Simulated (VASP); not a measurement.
# AlN (P6_3mc) in VASP: a series of runs

The runs below take AlN through single point, with LDA, PBEsol, r2SCAN.

All numbers are computed with VASP 6.6.1; they aren't measurements. Logs are shortened: lines on timing, memory, paths and dates and some standing lists are left out, and cuts for length are marked.

**The experiment to reproduce.**

“Structural and optical properties of self-assembled AlN nanowires grown on SiO2/Si substrates by molecular beam epitaxy”, 2024, arxiv:2402.00216 quotes, for a bulk crystal of AlN at 0 K: band gap 6.0343 eV (an exciton energy, a little under the gap).

From “Self-assembly of well-separated AlN nanowires directly on sputtered metallic TiN films”, 2019, arxiv:1910.07391, for a bulk crystal of AlN at 10 K: band gap 6.034 eV (an exciton energy, a little under the gap).

The runs below are set against these values where they give the same quantity.

## (1) The crystal as given

It takes space group P6_3mc (No. 186, hexagonal). The conventional cell has a = 3.110 Å, b = 3.110 Å, c = 4.980 Å, α = 90.00°, β = 90.00°, γ = 120.00°. Al (site symmetry 3m) is surrounded by 4 N at 1.89 to 1.90 Å. N (site symmetry 3m) has 4 Al at 1.89 to 1.90 Å as nearest neighbours.

## (2) Single point, LDA

INCAR reads:

```
SYSTEM = AlN
PREC = Accurate ; ENCUT = 520
EDIFF = 1E-7 ; ISMEAR = 0
SIGMA = 0.01 ; LREAL = .False.
LASPH = .True. ; NELM = 100
ALGO = Normal ; ISIF = 2
LWAVE = .False. ; LCHARG = .False.
NBANDS = 16 ; LUSENCCL = .False.
```

KPOINTS reads:

```
Automatic mesh
0
Gamma
  6 6 4
  0 0 0
```

POSCAR reads:

```
AlN
1.0
    3.1100000000      0.0000000000      0.0000000000
   -1.5550000000      2.6933390058      0.0000000000
    0.0000000000      0.0000000000      4.9800000000
Al N
2 2
Direct
    0.6666666667      0.3333333333      0.0000121705
    0.3333333333      0.6666666667      0.5000121705
    0.6666666667      0.3333333333      0.3819878295
    0.3333333333      0.6666666667      0.8819878295
```

Potentials or basis: VASP PAW LDA potentials, release 64 (Al, N).

Started as:

```
cat potpaw_LDA.64/Al/POTCAR potpaw_LDA.64/N/POTCAR > POTCAR
mpirun -np 1 vasp_std > vasp.out
```

OUTCAR:

```text
SYSTEM = AlN
   PREC = Accurate
   ENCUT = 520
   EDIFF = 1E-7
   ISMEAR = 0
   LREAL = .False.
   LASPH = .True.
   NELM = 100
   ISIF = 2

 ion  position               nearest neighbor table
   1  0.667  0.333  0.000-   4 1.89   4 1.89   4 1.89   3 1.90   2 3.07   2 3.07   2 3.07   2 3.07
                             2 3.07   2 3.07
   2  0.333  0.667  0.500-   3 1.89   3 1.89   3 1.89   4 1.90   1 3.07   1 3.07   1 3.07   1 3.07
                             1 3.07   1 3.07
   3  0.667  0.333  0.382-   2 1.89   2 1.89   2 1.89   1 1.90
   4  0.333  0.667  0.882-   1 1.89   1 1.89   1 1.89   2 1.90

  LATTYP: Found a hexagonal cell.
 ALAT       =     3.1100000000
 C/A-ratio  =     1.6012861736

  Lattice vectors:

 A1 = (   3.1100000000,   0.0000000000,   0.0000000000)
 A2 = (  -1.5550000000,   2.6933390058,   0.0000000000)
 A3 = (   0.0000000000,   0.0000000000,   4.9800000000)

Analysis of symmetry for initial positions (statically):
=====================================================================
 Subroutine PRICEL returns:
 Original cell was already a primitive cell.

 Routine SETGRP: Setting up the symmetry group for a
 hexagonal supercell.

 Subroutine GETGRP returns: Found 12 space group operations
 (whereof  6 operations were pure point group operations)
 out of a pool of 24 trial point group operations.

The static configuration has the point symmetry C_3v.
 The point group associated with its full space group is C_6v.

Analysis of symmetry for dynamics (positions and initial velocities):
=====================================================================
 Subroutine PRICEL returns:
 Original cell was already a primitive cell.

 Routine SETGRP: Setting up the symmetry group for a
 hexagonal supercell.

 Subroutine GETGRP returns: Found 12 space group operations
 (whereof  6 operations were pure point group operations)
 out of a pool of 24 trial point group operations.

The dynamic configuration has the point symmetry C_3v.
 The point group associated with its full space group is C_6v.

 Subroutine INISYM returns: Found 12 space group operations
 (whereof  6 operations are pure point group operations),
 and found     1 'primitive' translations

----------------------------------------------------------------------------------------

                                     Primitive cell

  volume of cell :      41.7139

  direct lattice vectors                    reciprocal lattice vectors
     3.110000000  0.000000000  0.000000000     0.321543408  0.185643173 -0.000000000
    -1.555000000  2.693339006  0.000000000     0.000000000  0.371286347  0.000000000
     0.000000000  0.000000000  4.980000000     0.000000000 -0.000000000  0.200803213

  length of vectors
     3.110000000  3.110000000  4.980000000     0.371286347  0.371286347  0.200803213

  position of ions in fractional coordinates (direct lattice)
     0.666666667  0.333333333  0.000012170
     0.333333333  0.666666667  0.500012170
     0.666666667  0.333333333  0.381987829
     0.333333333  0.666666667  0.881987829

  ion indices of the primitive-cell ions
   primitive index   ion index
                 1           1
                 2           2
                 3           3
                 4           4

----------------------------------------------------------------------------------------

 KPOINTS: Automatic mesh

Automatic generation of k-mesh.
 Grid dimensions read from file:
 generate k-points for:    6    6    4

 Generating k-lattice:

  Cartesian coordinates                     Fractional coordinates (reciprocal lattice)
     0.053590568  0.030940529 -0.000000000     0.166666667  0.000000000  0.000000000
     0.000000000  0.061881058  0.000000000     0.000000000  0.166666667  0.000000000
     0.000000000 -0.000000000  0.050200803     0.000000000  0.000000000  0.250000000

  Length of vectors
     0.061881058  0.061881058  0.050200803

  Shift w.r.t. Gamma in fractional coordinates (k-lattice)
     0.000000000  0.000000000  0.000000000

 Subroutine IBZKPT returns following result:
 ===========================================

 Found     21 irreducible k-points:

 Following reciprocal coordinates:
            Coordinates               Weight
  0.000000  0.000000  0.000000      1.000000
  0.166667  0.000000  0.000000      6.000000
  0.333333  0.000000  0.000000      6.000000
  0.500000  0.000000  0.000000      3.000000
  0.166667  0.166667  0.000000      6.000000
  0.333333  0.166667  0.000000     12.000000
[... 13 lines left out ...]
  0.333333  0.166667  0.500000     12.000000
  0.333333  0.333333  0.500000      2.000000
   k-points           NKPTS =     21   k-points in BZ     NKDIM =     21   number of bands    NBANDS=     16
   number of dos      NEDOS =    301   number of ions     NIONS =      4
   total plane-waves  NPLWV =  23040
   dimension x,y,z NGX =    24 NGY =   24 NGZ =   40
   dimension x,y,z NGXF=    48 NGYF=   48 NGZF=   80
   ions per type =               2   2
   NGX,Y,Z   is equivalent  to a cutoff of  12.83, 12.83, 13.35 a.u.
   NGXF,Y,Z  is equivalent  to a cutoff of  25.66, 25.66, 26.71 a.u.
 SYSTEM =  AlN
   PREC   = accura    normal or accurate (medium, high low for compatibility)
   ISTART =      0    job   : 0-new  1-cont  2-samecut
   ICHARG =      2    charge: 1-file 2-atom 10-const
   ISPIN  =      1    spin polarized calculation?
   LNONCOLLINEAR =      F non collinear calculations
   LSORBIT =      F    spin-orbit coupling
   LASPH  =      T    aspherical Exc in radial PAW
   ENCUT  =  520.0 eV  38.22 Ry    6.18 a.u.   5.78  5.78  9.26*2*pi/ulx,y,z
   NELM   =    100;   NELMIN=  2; NELMDL= -5     # of ELM steps
   EDIFF  = 0.1E-06   stopping-criterion for ELM
   LREAL  =      F    real-space projection
   EDIFFG = 0.1E-05   stopping-criterion for IOM
   NSW    =      0    number of steps for IOM
   IBRION =     -1    ionic relax: 0-MD 1-quasi-New 2-CG
   NFREE  =      0    steps in history (QN), initial steepest desc. (CG)
   ISIF   =      2    stress and relaxation
   ISYM   =      2    0-nonsym 1-usesym 2-fastsym
   POTIM  = 0.5000    time-step for ionic-motion
   TEBEG  =    0.0;   TEEND  =   0.0 temperature during run
   PSTRESS=    0.0 pullay stress
   NELECT =      16.0000    total number of electrons
   NUPDOWN=      -1.0000    fix difference up-down
   EMIN   =  10.00;   EMAX   =-10.00  energy-range for DOS
   EFERMI =   0.00;   METHOD = LEGACY
   ISMEAR =     0;   SIGMA  =   0.01  broadening in eV -4-tet -1-fermi 0-gaus
   EFERMI_NEDOS =   21; number of points for ismear=-14 and -15
   IALGO  =     38    algorithm
   IMIX   =      4    mixing-type and parameters
     AMIX     =   0.40;   BMIX     =  1.00
     AMIX_MAG =   1.60;   BMIX_MAG =  1.00
  volume/ion in A,a.u.               =      10.43        70.37
  Fermi-wavevector in a.u.,A,eV,Ry     =   1.189473  2.247778 19.250147  1.414846
  Thomas-Fermi vector in A             =   2.325579
   LORBIT       =      0    0 simple, 1 ext, 2 COOP (PROOUT), +10 PAW based schemes
   GGA     = CA    functional components
   LHFCALC =     F    Hartree Fock is set to
   AEXX    =    0.0000 exact exchange contribution
   IVDW    =     0    specifies the selected vdW correction
   LEPSILON=     F    determine dielectric tensor
   LRPA    =     F    only Hartree local field effects (RPA)
 non-spin polarized calculation
 Gauss-broadening in eV      SIGMA  =   0.01
  energy-cutoff  :      520.00
  volume of cell :       41.71
 maximum number of plane-waves:      1152
 NGX is ok and might be reduce to    24
   NGX = 11   NGY = 11   NGZ = 19

 number of electron      16.0000000 magnetization

 Free energy of the ion-electron system (eV)
  ---------------------------------------------------
  ext. energy  EPLUGINS =         0.00000000
  ---------------------------------------------------
  free energy    TOTEN  =       -32.83160570 eV

  energy without entropy =      -32.83160570  energy(sigma->0) =      -32.83160570

 E-fermi :   6.0222     XC(G=0): -11.2508

 val. band max:        5.9077862096   @ k =   0.0000   0.0000   0.0000
 cond. band min:      10.1443090549   @ k =   0.0000   0.0000   0.0000
 fundamental gap:      4.2365228454
 Fermi energy:         6.0222116178

 k-point     1 :       0.0000    0.0000    0.0000
  band No.  band energies     occupation
      1      -9.1343      2.00000
      2      -6.9100      2.00000
      3      -0.1497      2.00000
      4       5.0316      2.00000
      5       5.0316      2.00000
      6       5.6869      2.00000
[... 8 lines left out ...]
     15      18.8333      0.00000
     16      18.8333      0.00000

 k-point     2 :       0.1667    0.0000    0.0000
  band No.  band energies     occupation
      1      -8.7792      2.00000
      2      -6.7148      2.00000
      3       0.2687      2.00000
      4       3.6002      2.00000
      5       4.4050      2.00000
      6       4.6344      2.00000
[... 8 lines left out ...]
     15      18.0909      0.00000
     16      18.5323      0.00000

 k-point     3 :       0.3333    0.0000    0.0000
  band No.  band energies     occupation
      1      -7.8563      2.00000
      2      -6.3665      2.00000
      3       1.3535      2.00000
      4       1.4311      2.00000
      5       2.5624      2.00000
      6       4.0389      2.00000
[... 8 lines left out ...]
     15      17.8159      0.00000
     16      20.0899      0.00000

 k-point     4 :       0.5000    0.0000    0.0000
  band No.  band energies     occupation
      1      -7.0982      2.00000
      2      -6.3768      2.00000
      3       0.4011      2.00000
      4       1.6993      2.00000
      5       2.5241      2.00000
      6       3.7912      2.00000
[... 8 lines left out ...]
     15      18.5596      0.00000
     16      20.7877      0.00000

 k-point     5 :       0.1667    0.1667    0.0000
  band No.  band energies     occupation
      1      -8.1337      2.00000
      2      -6.4352      2.00000
      3       1.0585      2.00000
      4       2.4831      2.00000
      5       2.5089      2.00000
      6       4.1889      2.00000
[... 8 lines left out ...]
     15      18.2786      0.00000
     16      19.7429      0.00000

 k-point     6 :       0.3333    0.1667    0.0000
  band No.  band energies     occupation
      1      -7.1787      2.00000
      2      -6.3073      2.00000
      3       0.8970      2.00000
      4       1.9406      2.00000
      5       2.3767      2.00000
      6       3.0817      2.00000
[... 8 lines left out ...]
     15      18.2075      0.00000
     16      20.4304      0.00000
[... 210 lines left out ...]
 k-point    18 :       0.5000    0.0000    0.5000
  band No.  band energies     occupation
      1      -6.7087      2.00000
      2      -6.7087      2.00000
      3       0.2424      2.00000
      4       0.2424      2.00000
      5       4.4197      2.00000
      6       4.4197      2.00000
[... 8 lines left out ...]
     15      18.9818      0.00000
     16      18.9818      0.00000

 k-point    19 :       0.1667    0.1667    0.5000
  band No.  band energies     occupation
      1      -7.3860      2.00000
      2      -7.3860      2.00000
      3       1.6750      2.00000
      4       1.6750      2.00000
      5       4.0467      2.00000
      6       4.0467      2.00000
[... 8 lines left out ...]
     15      18.6647      0.00000
     16      18.6647      0.00000

 k-point    20 :       0.3333    0.1667    0.5000
  band No.  band energies     occupation
      1      -6.7313      2.00000
      2      -6.7313      2.00000
      3       0.6976      2.00000
      4       0.6976      2.00000
      5       3.2422      2.00000
      6       3.2422      2.00000
[... 8 lines left out ...]
     15      19.1828      0.00000
     16      19.1828      0.00000

 k-point    21 :       0.3333    0.3333    0.5000
  band No.  band energies     occupation
      1      -6.4929      2.00000
      2      -6.4929      2.00000
      3       1.0151      2.00000
      4       1.0151      2.00000
      5       1.9882      2.00000
      6       1.9882      2.00000
[... 8 lines left out ...]
     15      19.5595      0.00000
     16      19.5595      0.00000

------------------------ aborting loop because EDIFF is reached ----------------------------------------

  FORCE on cell =-STRESS in cart. coord.  units (eV):
  Direction    XX          YY          ZZ          XY          YZ          ZX
  --------------------------------------------------------------------------------------
  -------------------------------------------------------------------------------------
  Total       -0.9695231     -0.9695231     -0.9590890      0.0000000     -0.0000000      0.0000000
  in kB      -37.2381401    -37.2381401    -36.8373801      0.0000000     -0.0000000      0.0000000
  external PRESSURE =     -37.1045534 kB  Pullay stress =       0.0000000 kB

 VOLUME and BASIS-vectors are now :
 -----------------------------------------------------------------------------
  energy-cutoff  :      520.00
  volume of cell :       41.71
      direct lattice vectors                 reciprocal lattice vectors
     3.110000000  0.000000000  0.000000000     0.321543408  0.185643173 -0.000000000
    -1.555000000  2.693339006  0.000000000     0.000000000  0.371286347  0.000000000
     0.000000000  0.000000000  4.980000000     0.000000000 -0.000000000  0.200803213

 POSITION                                       TOTAL-FORCE (eV/Angst)
 -----------------------------------------------------------------------------------
      1.55500      0.89778      0.00006        -0.000000      0.000000      0.013114
     -0.00000      1.79556      2.49006         0.000000     -0.000000      0.013114
      1.55500      0.89778      1.90230        -0.000000     -0.000000     -0.013114
     -0.00000      1.79556      4.39230        -0.000000      0.000000     -0.013114
 -----------------------------------------------------------------------------------
    total drift:                                0.000000     -0.000000      0.000629

  FREE ENERGIE OF THE ION-ELECTRON SYSTEM (eV)
  ---------------------------------------------------
  free  energy   TOTEN  =       -32.8316057020 eV

  energy  without entropy=      -32.8316057020  energy(sigma->0) =      -32.83160570
```

It took 9.5 s on 1 × NVIDIA H100 80GB with 1 thread of Intel Xeon Platinum 8481C at 2.70GHz (Sapphire Rapids), shared host; peak memory 1.1 GiB.

What came out:

| Quantity | Value |
| --- | --- |
| Free energy | -32.8316 eV |
| Pressure | -3.7 GPa |
| Largest force | 0.013 eV/Å |
| Band gap on the k mesh | 4.24 eV, direct |

Forces on the atoms (eV/Å):
```
Al   0.000  0.000  0.013
Al   0.000  0.000  0.013
N    0.000  0.000 -0.013
N    0.000  0.000 -0.013
```

Levels at points of the mesh, in eV from the valence-band top:
```tsv
k point	band 5	band 6	band 7	band 8	band 9	band 10	band 11	band 12
(0.00, 0.00, 0.00)	-0.88	-0.22	-0.22	0.00	4.24	6.55	10.48	10.95
(0.50, 0.00, 0.00)	-3.38	-2.12	-1.81	-0.70	5.66	5.68	8.09	10.14
(0.00, 0.00, 0.50)	-0.56	-0.56	-0.56	-0.56	6.43	6.43	10.15	10.15
(0.50, 0.00, 0.50)	-1.49	-1.49	-1.38	-1.38	5.19	5.19	9.08	9.08
```

## (3) Single point, PBEsol

INCAR reads:

```
  PREC = Accurate
  ENCUT = 520
  EDIFF = 1E-7
  ISMEAR = 0
  SIGMA = 0.01
  LREAL = False
  LASPH = True
  NELM = 60
  ALGO = Normal
  ISIF = 2
  LWAVE = False
  LCHARG = False
  GGA = PS
  NBANDS = 16
  LUSENCCL = False
```

KPOINTS reads:

```
regular mesh
0
Gamma
  6 6 4
```

POSCAR is that of step 2.

Potentials or basis: VASP PAW PBE potentials, release 64 (Al, N).

Started as:

```
cat potpaw_PBE.64/Al/POTCAR potpaw_PBE.64/N/POTCAR > POTCAR
mpirun -np 1 vasp_std > vasp.out
```

It took 8.1 s on 1 × NVIDIA H100 80GB with 1 thread of Intel Xeon Platinum 8481C at 2.70GHz (Sapphire Rapids), shared host; peak memory 1.1 GiB.

The run converged. Its results:

```
Free energy            : -31.3107 eV
Pressure               : 0.6 GPa
Band gap on the k mesh : 4.14 eV, direct
```

Forces in eV/Å, atoms in the order of the input:
```
Al   0.000  0.000  0.003
Al   0.000  0.000  0.003
N    0.000  0.000 -0.003
N    0.000  0.000 -0.003
```

Stress tensor (GPa, compression positive):
```
0.71 0.00 0.00
0.00 0.71 0.00
0.00 0.00 0.45
```

Levels at points of the mesh, in eV from the valence-band top:
```
           k point  band 4  band 5  band 6  band 7  band 8  band 9  band 10  band 11  band 12  band 13
(0.00, 0.00, 0.00)   -0.88   -0.88   -0.22   -0.22    0.00    4.14     6.58    10.52    11.05    11.05
(0.50, 0.00, 0.00)   -4.21   -3.38   -2.11   -1.81   -0.70    5.68     5.68     8.10    10.18    10.80
(0.00, 0.00, 0.50)   -3.37   -0.56   -0.56   -0.56   -0.56    6.40     6.40    10.22    10.22    11.37
(0.50, 0.00, 0.50)   -5.66   -1.49   -1.49   -1.38   -1.38    5.18     5.18     9.14     9.14    11.75
```

Caveat: the PAW data sets were made with another functional, which shifts forces and pressure a little.

(Part 1 of 2 ends here.)
